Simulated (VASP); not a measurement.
# B2O3 (Cmc2_1) in VASP: single point with r2SCAN

Aim: the single point of B2O3 with r2SCAN.

All numbers are computed with VASP 6.6.1; they aren't measurements. Logs are shortened: lines on timing, memory, paths and dates and some standing lists are left out, and cuts for length are marked.

### Step 1. Starting point

The structure is orthorhombic, space group Cmc2_1 (No. 36). The conventional cell has a = 7.824 Å, b = 4.624 Å, c = 4.134 Å, α = 90.00°, β = 90.00°, γ = 90.00°. B (site symmetry 1) has 4 O at 1.38 to 1.51 Å as nearest neighbours. O (site symmetry m) is surrounded by 2 B at 1.38 Å. O (site symmetry 1) is surrounded by 3 B at 1.50 to 1.51 Å.

The cell is a database's computed one.

### Step 2. Single point, r2SCAN

POSCAR

```
B2O3
1.0
    3.9122405243     -2.3119350936      0.0000000000
    3.9122405243      2.3119350936      0.0000000000
    0.0000000000      0.0000000000      4.1339677576
B O
4 6
Direct
    0.0062849069      0.3239279735      0.5676933273
    0.9937150931      0.6760720265      0.0676933273
    0.3239279735      0.0062849069      0.0676933273
    0.6760720265      0.9937150931      0.5676933273
    0.7551419509      0.2448580491      0.5000017748
    0.2448580491      0.7551419509      0.0000017748
    0.9209379448      0.6603179706      0.4186067803
    0.0790620552      0.3396820294      0.9186067803
    0.6603179706      0.9209379448      0.9186067803
    0.3396820294      0.0790620552      0.4186067803
```

INCAR.step1

```
ALGO     = Normal         # electronic algorithm
EDIFF    = 1E-4           # SCF threshold, eV
ENCUT    = 520            # plane-wave cutoff, eV
GGA      = PE             # functional
ISMEAR   = 0              # smearing method
LASPH    = True           # aspherical terms in the spheres
LCHARG   = False          # write CHGCAR
LREAL    = False          # projectors in reciprocal space
LWAVE    = True           # write WAVECAR
NBANDS   = 35             # bands
NELM     = 100            # most SCF steps
PREC     = Accurate       # precision mode
SIGMA    = 0.02           # smearing width, eV
```

INCAR.step2

```
ALGO     = Normal         # electronic algorithm
EDIFF    = 1E-7           # SCF threshold, eV
ENCUT    = 520            # plane-wave cutoff, eV
ISIF     = 2              # what is computed and relaxed
ISMEAR   = 0              # smearing method
ISTART   = 1            
LASPH    = True           # aspherical terms in the spheres
LCHARG   = False          # write CHGCAR
LMIXTAU  = True         
LREAL    = False          # projectors in reciprocal space
LWAVE    = False          # write WAVECAR
METAGGA  = R2SCAN         # meta-GGA
NBANDS   = 35             # bands
NELM     = 100            # most SCF steps
PREC     = Accurate       # precision mode
SIGMA    = 0.02           # smearing width, eV
```

KPOINTS

```
k-points
0
Gamma
  6 6 6
```

Potentials or basis: VASP PAW PBE potentials, release 64 (B, O).

Command:

```console
> cat potpaw_PBE.64/B/POTCAR potpaw_PBE.64/O/POTCAR > POTCAR
> cp INCAR.step1 INCAR
> mpirun -np 1 vasp_std > vasp.out
> cp INCAR.step2 INCAR
> mpirun -np 1 vasp_std > vasp.out
```

OUTCAR:

```text
EDIFF = 1E-7
   ENCUT = 520
   ISIF = 2
   ISMEAR = 0
   ISTART = 1
   LASPH = True
   LREAL = False
   METAGGA = R2SCAN
   NELM = 100
   PREC = Accurate

 ion  position               nearest neighbor table
   1  0.006  0.324  0.568-   5 1.38   8 1.50  10 1.51   7 1.51
   2  0.994  0.676  0.068-   6 1.38   7 1.50   9 1.51   8 1.51
   3  0.324  0.006  0.068-   6 1.38  10 1.50   8 1.51   9 1.51
   4  0.676  0.994  0.568-   5 1.38   9 1.50   7 1.51  10 1.51
   5  0.755  0.245  0.500-   1 1.38   4 1.38
   6  0.245  0.755  0.000-   2 1.38   3 1.38
   7  0.921  0.660  0.419-   2 1.50   4 1.51   1 1.51
   8  0.079  0.340  0.919-   1 1.50   3 1.51   2 1.51
   9  0.660  0.921  0.919-   4 1.50   2 1.51   3 1.51
  10  0.340  0.079  0.419-   3 1.50   1 1.51   4 1.51

  LATTYP: Found a base centered orthorhombic cell.
 ALAT       =     4.6238701872
 B/A-ratio  =     1.6921930616
 C/A-ratio  =     0.8940492683

  Lattice vectors:

 A1 = (  -3.9122405243,  -2.3119350936,   0.0000000000)
 A2 = (   3.9122405243,  -2.3119350936,   0.0000000000)
 A3 = (   0.0000000000,   0.0000000000,   4.1339677576)

Analysis of symmetry for initial positions (statically):
=====================================================================
 Subroutine PRICEL returns:
 Original cell was already a primitive cell.

 Routine SETGRP: Setting up the symmetry group for a
 base centered orthorhombic supercell.

 Subroutine GETGRP returns: Found  4 space group operations
 (whereof  2 operations were pure point group operations)
 out of a pool of  8 trial point group operations.

The static configuration has the point symmetry C_1h.
 The point group associated with its full space group is C_2v.

Analysis of symmetry for dynamics (positions and initial velocities):
=====================================================================
 Subroutine PRICEL returns:
 Original cell was already a primitive cell.

 Routine SETGRP: Setting up the symmetry group for a
 base centered orthorhombic supercell.

 Subroutine GETGRP returns: Found  4 space group operations
 (whereof  2 operations were pure point group operations)
 out of a pool of  8 trial point group operations.

The dynamic configuration has the point symmetry C_1h.
 The point group associated with its full space group is C_2v.

 Subroutine INISYM returns: Found  4 space group operations
 (whereof  2 operations are pure point group operations),
 and found     1 'primitive' translations

----------------------------------------------------------------------------------------

                                     Primitive cell

  volume of cell :      74.7822

  direct lattice vectors                    reciprocal lattice vectors
     3.912240524 -2.311935094  0.000000000     0.127804003 -0.216269047  0.000000000
     3.912240524  2.311935094  0.000000000     0.127804003  0.216269047  0.000000000
     0.000000000  0.000000000  4.133967758     0.000000000  0.000000000  0.241898355

  length of vectors
     4.544300804  4.544300804  4.133967758     0.251209403  0.251209403  0.241898355

  position of ions in fractional coordinates (direct lattice)
     0.006284907  0.323927973  0.567693327
     0.993715093  0.676072027  0.067693327
     0.323927973  0.006284907  0.067693327
     0.676072027  0.993715093  0.567693327
     0.755141951  0.244858049  0.500001775
     0.244858049  0.755141951  0.000001775
     0.920937945  0.660317971  0.418606780
     0.079062055  0.339682029  0.918606780
     0.660317971  0.920937945  0.918606780
     0.339682029  0.079062055  0.418606780

  ion indices of the primitive-cell ions
   primitive index   ion index
                 1           1
                 2           2
                 3           3
                 4           4
                 5           5
                 6           6
                 7           7
                 8           8
                 9           9
                10          10

----------------------------------------------------------------------------------------

 KPOINTS: k-points

Automatic generation of k-mesh.
 Grid dimensions read from file:
 generate k-points for:    6    6    6

 Generating k-lattice:

  Cartesian coordinates                     Fractional coordinates (reciprocal lattice)
     0.021300667 -0.036044841  0.000000000     0.166666667  0.000000000  0.000000000
     0.021300667  0.036044841  0.000000000     0.000000000  0.166666667  0.000000000
     0.000000000  0.000000000  0.040316392     0.000000000  0.000000000  0.166666667

  Length of vectors
     0.041868234  0.041868234  0.040316392

  Shift w.r.t. Gamma in fractional coordinates (k-lattice)
     0.000000000  0.000000000  0.000000000

 Subroutine IBZKPT returns following result:
 ===========================================

 Found     52 irreducible k-points:

 Following reciprocal coordinates:
            Coordinates               Weight
  0.000000  0.000000  0.000000      1.000000
  0.166667  0.000000  0.000000      4.000000
  0.333333  0.000000  0.000000      4.000000
  0.500000  0.000000  0.000000      2.000000
  0.166667  0.166667  0.000000      2.000000
  0.333333  0.166667  0.000000      4.000000
[... 16 lines left out ...]
  0.333333  0.333333  0.166667      4.000000
  0.500000  0.333333  0.166667      8.000000
 [... further k-points ...]
   k-points           NKPTS =     52   k-points in BZ     NKDIM =     52   number of bands    NBANDS=     35
   number of dos      NEDOS =    301   number of ions     NIONS =     10
   total plane-waves  NPLWV =  41472
   dimension x,y,z NGX =    36 NGY =   36 NGZ =   32
   dimension x,y,z NGXF=    72 NGYF=   72 NGZF=   64
   ions per type =               4   6
   NGX,Y,Z   is equivalent  to a cutoff of  13.17, 13.17, 12.87 a.u.
   NGXF,Y,Z  is equivalent  to a cutoff of  26.34, 26.34, 25.74 a.u.
 SYSTEM =  unknown system
   PREC   = accura    normal or accurate (medium, high low for compatibility)
   ISTART =      1    job   : 0-new  1-cont  2-samecut
   ICHARG =      0    charge: 1-file 2-atom 10-const
   ISPIN  =      1    spin polarized calculation?
   LNONCOLLINEAR =      F non collinear calculations
   LSORBIT =      F    spin-orbit coupling
   LASPH  =      T    aspherical Exc in radial PAW
   ENCUT  =  520.0 eV  38.22 Ry    6.18 a.u.   8.45  8.45  7.69*2*pi/ulx,y,z
   NELM   =    100;   NELMIN=  2; NELMDL=  0     # of ELM steps
   EDIFF  = 0.1E-06   stopping-criterion for ELM
   LREAL  =      F    real-space projection
   EDIFFG = 0.1E-05   stopping-criterion for IOM
   NSW    =      0    number of steps for IOM
   IBRION =     -1    ionic relax: 0-MD 1-quasi-New 2-CG
   NFREE  =      0    steps in history (QN), initial steepest desc. (CG)
   ISIF   =      2    stress and relaxation
   ISYM   =      2    0-nonsym 1-usesym 2-fastsym
   POTIM  = 0.5000    time-step for ionic-motion
   TEBEG  =    0.0;   TEEND  =   0.0 temperature during run
   PSTRESS=    0.0 pullay stress
   NELECT =      48.0000    total number of electrons
   NUPDOWN=      -1.0000    fix difference up-down
   EMIN   =  10.00;   EMAX   =-10.00  energy-range for DOS
   EFERMI =   0.00;   METHOD = LEGACY
   ISMEAR =     0;   SIGMA  =   0.02  broadening in eV -4-tet -1-fermi 0-gaus
   EFERMI_NEDOS =   21; number of points for ismear=-14 and -15
   IALGO  =     38    algorithm
   IMIX   =      4    mixing-type and parameters
     AMIX     =   0.40;   BMIX     =  1.00
     AMIX_MAG =   1.60;   BMIX_MAG =  1.00
  volume/ion in A,a.u.               =       7.48        50.47
  Fermi-wavevector in a.u.,A,eV,Ry     =   1.412177  2.668628 27.133338  1.994244
  Thomas-Fermi vector in A             =   2.533953
   LORBIT       =      0    0 simple, 1 ext, 2 COOP (PROOUT), +10 PAW based schemes
   METAGGA = R2SCAN    functional components
   LHFCALC =     F    Hartree Fock is set to
   AEXX    =    0.0000 exact exchange contribution
   IVDW    =     0    specifies the selected vdW correction
   LEPSILON=     F    determine dielectric tensor
   LRPA    =     F    only Hartree local field effects (RPA)
 non-spin polarized calculation
 Gauss-broadening in eV      SIGMA  =   0.02
  energy-cutoff  :      520.00
  volume of cell :       74.78
 maximum number of plane-waves:      2061
 NGX is ok and might be reduce to    36
   NGX = 17   NGY = 17   NGZ = 15

 number of electron      48.0000009 magnetization

 Free energy of the ion-electron system (eV)
  ---------------------------------------------------
  ext. energy  EPLUGINS =         0.00000000
  ---------------------------------------------------
  free energy    TOTEN  =       -90.63380693 eV

  energy without entropy =      -90.63380693  energy(sigma->0) =      -90.63380693

 E-fermi :   2.5310     XC(G=0): -11.8073

 val. band max:        2.3756574369   @ k =  -0.1667   0.1667   0.3333
 cond. band min:      11.7131231398   @ k =   0.0000   0.0000   0.0000
 fundamental gap:      9.3374657028
 Fermi energy:         2.5310303895

 k-point     1 :       0.0000    0.0000    0.0000
  band No.  band energies     occupation
      1     -20.7703      2.00000
      2     -17.8103      2.00000
      3     -17.6874      2.00000
      4     -17.4654      2.00000
      5     -16.5636      2.00000
      6     -16.4419      2.00000
[... 27 lines left out ...]
     34      16.7090      0.00000
     35      17.4068      0.00000

 k-point     2 :       0.1667    0.0000    0.0000
  band No.  band energies     occupation
      1     -20.6414      2.00000
      2     -18.2006      2.00000
      3     -17.7282      2.00000
      4     -17.2058      2.00000
      5     -16.6020      2.00000
      6     -16.4724      2.00000
[... 27 lines left out ...]
     34      17.0982      0.00000
     35      17.3026      0.00000
[... 796 lines left out ...]
     34      17.1294      0.00000
     35      17.5161      0.00000

 k-point    24 :       0.5000    0.3333    0.1667
  band No.  band energies     occupation
      1     -20.1422      2.00000
      2     -18.5061      2.00000
      3     -17.7856      2.00000
      4     -17.4947      2.00000
      5     -16.9137      2.00000
      6     -16.5276      2.00000
[... 27 lines left out ...]
     34      17.4271      0.00000
     35      17.6499      0.00000

 [... further k-points ...]

------------------------ aborting loop because EDIFF is reached ----------------------------------------

  FORCE on cell =-STRESS in cart. coord.  units (eV):
  Direction    XX          YY          ZZ          XY          YZ          ZX
  --------------------------------------------------------------------------------------
  -------------------------------------------------------------------------------------
  Total       -0.2864764      0.0109057      0.1941788      0.0000000      0.0000000      0.0000000
  in kB       -6.1376375      0.2336508      4.1601984      0.0000000      0.0000000      0.0000000
  external PRESSURE =      -0.5812628 kB  Pullay stress =       0.0000000 kB

 VOLUME and BASIS-vectors are now :
 -----------------------------------------------------------------------------
  energy-cutoff  :      520.00
  volume of cell :       74.78
      direct lattice vectors                 reciprocal lattice vectors
     3.912240524 -2.311935094  0.000000000     0.127804003 -0.216269047  0.000000000
     3.912240524  2.311935094  0.000000000     0.127804003  0.216269047  0.000000000
     0.000000000  0.000000000  4.133967758     0.000000000  0.000000000  0.241898355

 POSITION                                       TOTAL-FORCE (eV/Angst)
 -----------------------------------------------------------------------------------
      1.29187      0.73437      2.34683        -0.065332      0.058484      0.010591
      6.53261     -0.73437      0.27984         0.065332     -0.058484      0.010591
      1.29187     -0.73437      0.27984        -0.065332     -0.058484      0.010591
      6.53261      0.73437      2.34683         0.065332      0.058484      0.010591
      3.91224     -1.17974      2.06699         0.000000     -0.060086      0.039706
      3.91224      1.17974      0.00001         0.000000      0.060086      0.039706
      6.18625     -0.60254      1.73051         0.009435     -0.001794     -0.030443
      1.63823      0.60254      3.79749        -0.009435      0.001794     -0.030443
      6.18625      0.60254      3.79749         0.009435      0.001794     -0.030443
      1.63823     -0.60254      1.73051        -0.009435     -0.001794     -0.030443
 -----------------------------------------------------------------------------------
    total drift:                               -0.000001     -0.000000      0.001267

  FREE ENERGIE OF THE ION-ELECTRON SYSTEM (eV)
  ---------------------------------------------------
  free  energy   TOTEN  =       -90.6338069307 eV

  energy  without entropy=      -90.6338069307  energy(sigma->0) =      -90.63380693
```

It took 5.5 min on 1 thread of AMD EPYC 9R45 (Zen 5), shared host; peak memory 0.22 GiB.

What came out:

* Free energy: -90.6338 eV
* Pressure: -0.1 GPa
* Largest force: 0.088 eV/Å
* Band gap on the k mesh: 9.34 eV, indirect (least direct gap 9.61 eV)

Forces in eV/Å, atoms in the order of the input:
```
B   -0.065  0.058  0.011
B    0.065 -0.058  0.011
B   -0.065 -0.058  0.011
B    0.065  0.058  0.011
O    0.000 -0.060  0.040
O    0.000  0.060  0.040
O    0.009 -0.002 -0.030
O   -0.009  0.002 -0.030
O    0.009  0.002 -0.030
O   -0.009 -0.002 -0.030
```

Levels at points of the mesh, in eV from the valence-band top:
```csv
k point,band 20,band 21,band 22,band 23,band 24,band 25,band 26,band 27,band 28,band 29
"(0.00, 0.00, 0.00)",-1.45,-1.44,-0.64,-0.32,-0.27,9.34,10.11,10.68,11.40,11.77
"(0.50, 0.00, 0.00)",-1.75,-1.41,-0.79,-0.45,-0.25,10.60,10.69,10.74,11.45,12.91
"(0.50, 0.50, 0.00)",-1.11,-0.91,-0.83,-0.82,-0.45,10.13,10.59,10.73,11.21,11.46
"(0.00, 0.00, 0.50)",-1.62,-0.82,-0.82,-0.05,-0.05,9.89,9.89,11.52,11.52,12.10
"(0.50, 0.00, 0.50)",-2.41,-0.56,-0.56,-0.37,-0.37,10.45,10.45,11.32,11.32,12.13
"(0.50, 0.50, 0.50)",-1.60,-1.33,-1.33,-0.54,-0.54,10.39,10.39,10.51,10.51,12.91
```

Caveat: the PAW data sets were made with another functional, which shifts forces and pressure a little. r2SCAN opens gaps a little over a GGA but as a rule still falls short of measured ones.
